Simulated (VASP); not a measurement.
# Al₂O₃: restarted molecular dynamics, 2 variants

Al₂O₃, Cmc2_1 (no. 36), 10 atoms in the cell. PBE, molecular dynamics; PAW potentials Al, O (PBE set).

| Restart from | Temperature at the end (K) | The same without a restart (K) | Potential energy at the end (eV/atom) | The same without a restart (eV/atom) | Electronic steps in the first step after the restart | Time (s) |
|---|---|---|---|---|---|---|
| CONTCAR with velocities, WAVECAR read | 1153.0 | 1153.0 | -7.39465 | -7.39465 | 4 | 136 |
| CONTCAR with velocities, no WAVECAR | 1153.0 | 1153.0 | -7.39465 | -7.39465 | 15 | 145 |

Limits: 60 fs of 10 atoms are too short for converged averages; the cell is only 4.8 Å across, so each atom moves in step with near copies of itself.

## Input of the first row

INCAR.step1:
```
  GGA = PE
  PREC = Normal
  ENCUT = 400
  EDIFF = 1E-6
  NELMIN = 4
  NELM = 60
  ALGO = Normal
  LREAL = Auto
  LASPH = True
  ISMEAR = 0
  SIGMA = 0.05
  ISYM = 0
  LWAVE = True
  LCHARG = False
  IBRION = 0
  NSW = 30
  POTIM = 1.0
  TEBEG = 1600
  ISIF = 2
  RANDOM_SEED = 12894 0 0
  MDALGO = 2
  SMASS = -3
  KPAR = 2
```

INCAR.step2, as INCAR.step1 but for:
```
- LWAVE = True
+ LWAVE = False
```

KPOINTS:
```
k-points
0
Monkhorst-Pack
  2 2 2
```

POSCAR.step1:
```
Al2O3
1.0
    4.8355584300     -2.7521685300      0.0000000000
    4.8355584300      2.7521685300      0.0000000000
    0.0000000000      0.0000000000      4.9245329300
Al O
4 6
Direct
    0.0076710200      0.3286367800      0.9317722300
    0.6713632200      0.9923289800      0.9317722300
    0.3286367800      0.0076710200      0.4317722300
    0.9923289800      0.6713632200      0.4317722300
    0.2191017900      0.7808982100      0.4891512000
    0.1010628700      0.3411639900      0.5875221700
    0.6588360100      0.8989371300      0.5875221700
    0.3411639900      0.1010628700      0.0875221700
    0.8989371300      0.6588360100      0.0875221700
    0.7808982100      0.2191017900      0.9891512000
```

Commands (each step's output is kept before the next begins):
```
cat potpaw_PBE.64/Al/POTCAR potpaw_PBE.64/O/POTCAR > POTCAR
cp INCAR.step1 INCAR
cp POSCAR.step1 POSCAR
mpirun -np 2 vasp_std > vasp.out
cp CONTCAR POSCAR
cp INCAR.step2 INCAR
mpirun -np 2 vasp_std > vasp.out
```

Changes of the last row against the first:
```
(step 1)
- LWAVE = True
+ LWAVE = False
```

VASP 6.6.1 took 136 s on 2 cores (AMD EPYC 7R13 (Zen 3)), a shared host.
